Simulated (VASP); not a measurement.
# AgB2 (P6/mmm) in VASP: a series of runs

The runs below take AgB2 through single point, with r2SCAN.

All numbers are computed with VASP 6.6.1; they aren't measurements. Logs are shortened: lines on timing, memory, paths and dates and some standing lists are left out, and cuts for length are marked.

## 1. Starting point

Symmetry: P6/mmm, No. 191, hexagonal system. Conventional cell: a = 3.000 Å, b = 3.000 Å, c = 3.240 Å, α = 90.00°, β = 90.00°, γ = 120.00°. Ag (site symmetry 6/mmm) is surrounded by 12 B at 2.37 Å. B (site symmetry -6m2) has 3 B at 1.73 Å as nearest neighbours.

## 2. Single point, r2SCAN

INCAR reads:

```
SYSTEM = AgB2
PREC = Accurate
ENCUT = 340
EDIFF = 1E-6
ISMEAR = 0
SIGMA = 0.05
LREAL = .False.
LASPH = .True.
NELM = 100
ALGO = Normal
ISIF = 2
LWAVE = .False.
LCHARG = .False.
METAGGA = R2SCAN
LMIXTAU = .True.
ADDGRID = .False.
```

KPOINTS reads:

```
regular mesh
0
Gamma
  6 6 5
  0 0 0
```

POSCAR reads:

```
AgB2
1.0
    3.0000000000      0.0000000000      0.0000000000
   -1.5000000000      2.5980762114      0.0000000000
    0.0000000000      0.0000000000      3.2400000000
Ag B
1 2
Direct
    0.0000000000      0.0000000000      0.0000000000
    0.6666666667      0.3333333333      0.5000000000
    0.3333333333      0.6666666667      0.5000000000
```

Potentials or basis: VASP PAW PBE potentials, release 64 (Ag, B).

Started as:

```bash
cat potpaw_PBE.64/Ag/POTCAR potpaw_PBE.64/B/POTCAR > POTCAR
mpirun -np 1 vasp_std > vasp.out
```

OUTCAR:

```text
SYSTEM = AgB2
   PREC = Accurate
   ENCUT = 340
   EDIFF = 1E-6
   ISMEAR = 0
   LREAL = .False.
   LASPH = .True.
   NELM = 100
   ISIF = 2
   METAGGA = R2SCAN

 Found     21 irreducible k-points:

 Following reciprocal coordinates:
            Coordinates               Weight
  0.000000  0.000000  0.000000      1.000000
  0.166667 -0.000000  0.000000      6.000000
  0.333333  0.000000  0.000000      6.000000
  0.500000 -0.000000  0.000000      3.000000
  0.166667  0.166667  0.000000      6.000000
  0.333333  0.166667  0.000000     12.000000
   k-points           NKPTS =     21   k-points in BZ     NKDIM =     21   number of bands    NBANDS=     12
   number of dos      NEDOS =    301   number of ions     NIONS =      3
   total plane-waves  NPLWV =   6480
   dimension x,y,z NGX =    18 NGY =   18 NGZ =   20
   dimension x,y,z NGXF=    36 NGYF=   36 NGZF=   40
   ions per type =               1   2
   NGX,Y,Z   is equivalent  to a cutoff of   9.97,  9.97, 10.26 a.u.
   NGXF,Y,Z  is equivalent  to a cutoff of  19.95, 19.95, 20.52 a.u.
 SYSTEM =  AgB2
   PREC   = accura    normal or accurate (medium, high low for compatibility)
   ISTART =      0    job   : 0-new  1-cont  2-samecut
   ICHARG =      2    charge: 1-file 2-atom 10-const
   ISPIN  =      1    spin polarized calculation?
   LNONCOLLINEAR =      F non collinear calculations
   LSORBIT =      F    spin-orbit coupling
   LASPH  =      T    aspherical Exc in radial PAW
   ENCUT  =  340.0 eV  24.99 Ry    5.00 a.u.   4.51  4.51  4.87*2*pi/ulx,y,z
   NELM   =    100;   NELMIN=  2; NELMDL= -5     # of ELM steps
   EDIFF  = 0.1E-05   stopping-criterion for ELM
   LREAL  =      F    real-space projection
   EDIFFG = 0.1E-04   stopping-criterion for IOM
   NSW    =      0    number of steps for IOM
   IBRION =     -1    ionic relax: 0-MD 1-quasi-New 2-CG
   NFREE  =      0    steps in history (QN), initial steepest desc. (CG)
   ISIF   =      2    stress and relaxation
   ISYM   =      2    0-nonsym 1-usesym 2-fastsym
   POTIM  = 0.5000    time-step for ionic-motion
   TEBEG  =    0.0;   TEEND  =   0.0 temperature during run
   PSTRESS=    0.0 pullay stress
   NELECT =      17.0000    total number of electrons
   NUPDOWN=      -1.0000    fix difference up-down
   EMIN   =  10.00;   EMAX   =-10.00  energy-range for DOS
   EFERMI =   0.00;   METHOD = LEGACY
   ISMEAR =     0;   SIGMA  =   0.05  broadening in eV -4-tet -1-fermi 0-gaus
   EFERMI_NEDOS =   21; number of points for ismear=-14 and -15
   IALGO  =     38    algorithm
   IMIX   =      4    mixing-type and parameters
     AMIX     =   0.40;   BMIX     =  1.00
     AMIX_MAG =   1.60;   BMIX_MAG =  1.00
  volume/ion in A,a.u.               =       8.42        56.81
  Fermi-wavevector in a.u.,A,eV,Ry     =   1.434779  2.711340 28.008838  2.058591
  Thomas-Fermi vector in A             =   2.554150
   LORBIT       =      0    0 simple, 1 ext, 2 COOP (PROOUT), +10 PAW based schemes
   METAGGA = R2SCAN    functional components
   LHFCALC =     F    Hartree Fock is set to
   AEXX    =    0.0000 exact exchange contribution
   IVDW    =     0    specifies the selected vdW correction
   LEPSILON=     F    determine dielectric tensor
   LRPA    =     F    only Hartree local field effects (RPA)
 non-spin polarized calculation
 Gauss-broadening in eV      SIGMA  =   0.05
  energy-cutoff  :      340.00
  volume of cell :       25.25
 maximum number of plane-waves:       366
   NGX =  9   NGY =  9   NGZ =  9

 number of electron      16.9999982 magnetization

 Free energy of the ion-electron system (eV)
  ---------------------------------------------------
  ext. energy  EPLUGINS =         0.00000000
  ---------------------------------------------------
  free energy    TOTEN  =       -33.17012157 eV

  energy without entropy =      -33.16666419  energy(sigma->0) =      -33.16839288

 E-fermi :  10.6955     XC(G=0): -14.2504

 val. band max:       10.6712681411   @ k =   0.1667  -0.0000   0.4000
 cond. band min:      10.7073074674   @ k =   0.5000  -0.0000   0.4000
 fundamental gap:      0.0360393263
 Fermi energy:        10.6954558532

 k-point     1 :       0.0000    0.0000    0.0000
  band No.  band energies     occupation
      1      -4.4472      2.00000
      2       3.3040      2.00000
      3       3.7451      2.00000
      4       3.7452      2.00000
      5       5.3729      2.00000
      6       5.3729      2.00000
      7       7.3720      2.00000
      8      11.8060      0.00000
      9      11.8060      0.00000
     10      16.6007      0.00000
     11      16.6007      0.00000
     12      16.7579      0.00000

 k-point     2 :       0.1667   -0.0000    0.0000
  band No.  band energies     occupation
      1      -3.8880      2.00000
      2       3.2865      2.00000
      3       3.5220      2.00000
      4       4.1052      2.00000
      5       4.3418      2.00000
      6       5.2932      2.00000
      7       9.0727      2.00000
      8       9.7252      2.00000
      9      10.2695      2.00000
     10      16.4693      0.00000
     11      17.6969      0.00000
     12      19.1212      0.00000

 k-point     3 :       0.3333    0.0000    0.0000
  band No.  band energies     occupation
      1      -2.3155      2.00000
      2       2.0949      2.00000
      3       3.3779      2.00000
      4       3.5730      2.00000
      5       5.0369      2.00000
      6       5.1372      2.00000
      7       7.5132      2.00000
      8       8.2909      2.00000
      9      11.8116      0.00000
     10      16.6987      0.00000
     11      17.0849      0.00000
     12      17.9667      0.00000

 k-point     4 :       0.5000   -0.0000    0.0000
  band No.  band energies     occupation
      1      -0.3451      2.00000
      2       0.2868      2.00000
      3       3.0529      2.00000
      4       3.2651      2.00000
      5       5.0611      2.00000
      6       5.8819      2.00000
      7       7.1586      2.00000
      8       7.1618      2.00000
      9      13.9084      0.00000
     10      15.2809      0.00000
     11      17.3406      0.00000
     12      17.4424      0.00000

 k-point     5 :       0.1667    0.1667    0.0000
  band No.  band energies     occupation
      1      -2.8172      2.00000
      2       2.6033      2.00000
      3       3.6544      2.00000
      4       3.6596      2.00000
      5       4.6623      2.00000
      6       5.0330      2.00000
      7       8.1097      2.00000
      8       8.2860      2.00000
      9      11.1440      0.00000
     10      17.0168      0.00000
     11      17.8544      0.00000
     12      19.2352      0.00000

 k-point     6 :       0.3333    0.1667    0.0000
  band No.  band energies     occupation
      1      -0.8799      2.00000
      2       1.3406      2.00000
      3       3.0616      2.00000
      4       3.3039      2.00000
      5       4.6693      2.00000
      6       5.5301      2.00000
      7       6.7613      2.00000
      8       7.1463      2.00000
      9      13.8155      0.00000
     10      16.0276      0.00000
     11      17.7585      0.00000
     12      19.2610      0.00000

 [... further k-points ...]
[... 5 lines left out ...]
  --------------------------------------------------------------------------------------
  -------------------------------------------------------------------------------------
  Total        6.5209166      6.5209166     11.9573803      0.0000000     -0.0000000      0.0000000
  in kB      413.7148173    413.7148173    758.6273096      0.0000000     -0.0000000      0.0000000
  external PRESSURE =     528.6856481 kB  Pullay stress =       0.0000000 kB

 VOLUME and BASIS-vectors are now :
 -----------------------------------------------------------------------------
  energy-cutoff  :      340.00
  volume of cell :       25.25
      direct lattice vectors                 reciprocal lattice vectors
     3.000000000  0.000000000  0.000000000     0.333333333  0.192450090  0.000000000
    -1.500000000  2.598076211  0.000000000     0.000000000  0.384900179  0.000000000
     0.000000000  0.000000000  3.240000000     0.000000000  0.000000000  0.308641975

 POSITION                                       TOTAL-FORCE (eV/Angst)
 -----------------------------------------------------------------------------------
      0.00000      0.00000      0.00000        -0.000000      0.000000      0.000000
      1.50000      0.86603      1.62000        -0.000000      0.000000      0.000000
     -0.00000      1.73205      1.62000         0.000000     -0.000000      0.000000
 -----------------------------------------------------------------------------------
    total drift:                                0.000000      0.000000     -0.000000

  FREE ENERGIE OF THE ION-ELECTRON SYSTEM (eV)
  ---------------------------------------------------
  free  energy   TOTEN  =       -33.1701215697 eV

  energy  without entropy=      -33.1666641882  energy(sigma->0) =      -33.16839288
```

OSZICAR:

```text
N       E                     dE             d eps       ncg     rms          rms(c)
DAV:   1     0.190476001588E+02    0.19048E+02   -0.66460E+03   560   0.952E+02
DAV:   2    -0.394420866593E+02   -0.58490E+02   -0.54404E+02   552   0.208E+02
DAV:   3    -0.407016812506E+02   -0.12596E+01   -0.12334E+01   608   0.312E+01
DAV:   4    -0.407093192572E+02   -0.76380E-02   -0.76316E-02   556   0.239E+00
DAV:   5    -0.407093882336E+02   -0.68976E-04   -0.68974E-04   616   0.218E-01    0.195E+01
DAV:   6    -0.333508104142E+02    0.73586E+01   -0.17908E+01   536   0.694E+01    0.185E+01
DAV:   7    -0.332343496243E+02    0.11646E+00   -0.19278E+00   544   0.205E+01    0.855E+00
DAV:   8    -0.331574624558E+02    0.76887E-01   -0.19493E-01   528   0.459E+00    0.184E+00
DAV:   9    -0.331549764033E+02    0.24861E-02   -0.31236E-02   532   0.244E+00    0.394E-01
DAV:  10    -0.331667035529E+02   -0.11727E-01   -0.24528E-02   516   0.181E+00    0.252E-01
DAV:  11    -0.331690835979E+02   -0.23800E-02   -0.20432E-03   560   0.525E-01    0.724E-02
DAV:  12    -0.331699825603E+02   -0.89896E-03   -0.15112E-03   532   0.457E-01    0.552E-02
DAV:  13    -0.331700648289E+02   -0.82269E-04   -0.13993E-04   540   0.134E-01    0.122E-02
DAV:  14    -0.331701188520E+02   -0.54023E-04   -0.26612E-05   556   0.687E-02    0.459E-03
DAV:  15    -0.331701202173E+02   -0.13653E-05   -0.41079E-06   536   0.212E-02    0.148E-03
DAV:  16    -0.331701219110E+02   -0.16937E-05   -0.40680E-07   288   0.855E-03    0.602E-04
DAV:  17    -0.331701215697E+02    0.34131E-06   -0.60549E-08   264   0.323E-03
   1 F= -.33170122E+02 E0= -.33168393E+02  d E =-.345738E-02
```

stdout:

```text
POSCAR found type information on POSCAR AgB
 POSCAR found :  2 types and       3 ions
 scaLAPACK will be used
 -----------------------------------------------------------------------------
|                                                                             |
|                                                                             |
|     You enforced a specific xc type in the INCAR file but a different       |
|     I HOPE YOU KNOW WHAT YOU ARE DOING!                                     |
|                                                                             |
 -----------------------------------------------------------------------------

 LDA part: xc-table for (None), standard interpolation
 POSCAR, INCAR and KPOINTS ok, starting setup
 FFT: planning ... GRIDC
 FFT: planning ... GRID_SOFT
 FFT: planning ... GRID
 WAVECAR not read
 entering main loop
```

It took 11 s on 1 thread of Intel Xeon 6975P-C (Granite Rapids), shared host; peak memory 0.12 GiB.

The run converged, but some of its settings lie outside the range that counts as converged, so its numbers aren't taken as properties of the crystal.

Results:

* Free energy: -33.1701 eV
* Band gap on the k mesh: none (metal or under the smearing width)

Caveat: the k mesh is coarse (spacing up to 0.40 Å⁻¹), so the values aren't converged; the cutoff is under 1.25 times the usual one of these potentials, so pressure, stress and relaxed cells hold a basis-set (Pulay) error; the pressure on the cell as given is tens of GPa; the PAW data sets were made with another functional, which shifts forces and pressure a little.

## 3. Single point, r2SCAN

INCAR is that of step 2.

KPOINTS is that of step 2.

POSCAR reads:

```
AgB2
1.0
    3.0000000000      0.0000000000      0.0000000000
   -1.5000000000      2.5980762114      0.0000000000
    0.0000000000      0.0000000000      3.2400000000
Ag B
1 2
Direct
    0.0172000000      0.0014340000     -0.0107780000
    0.6537670000      0.3220700000      0.4709270000
    0.3421410000      0.7037590000      0.5156140000
```

Potentials or basis: VASP PAW PBE potentials, release 64 (Ag, B).

Started as:

```bash
cat potpaw_PBE.64/Ag/POTCAR potpaw_PBE.64/B/POTCAR > POTCAR
mpirun -np 1 vasp_std > vasp.out
```

It took 30 s on 1 thread of Intel Xeon 6975P-C (Granite Rapids), shared host; peak memory 0.12 GiB.

These settings aren't checked as converged: the numbers below hold their error.

Results:

```yaml
Free_energy: -32.9824 eV
Largest_force: 2.260 eV/Å
Band_gap_on_the_k_mesh: none (metal or under the smearing width)
```

Caveat: the k mesh is coarse (spacing up to 0.40 Å⁻¹), so the values aren't converged; the cutoff is under 1.25 times the usual one of these potentials, so pressure, stress and relaxed cells hold a basis-set (Pulay) error; the PAW data sets were made with another functional, which shifts forces and pressure a little.

(Part 1 of 3 ends here.)
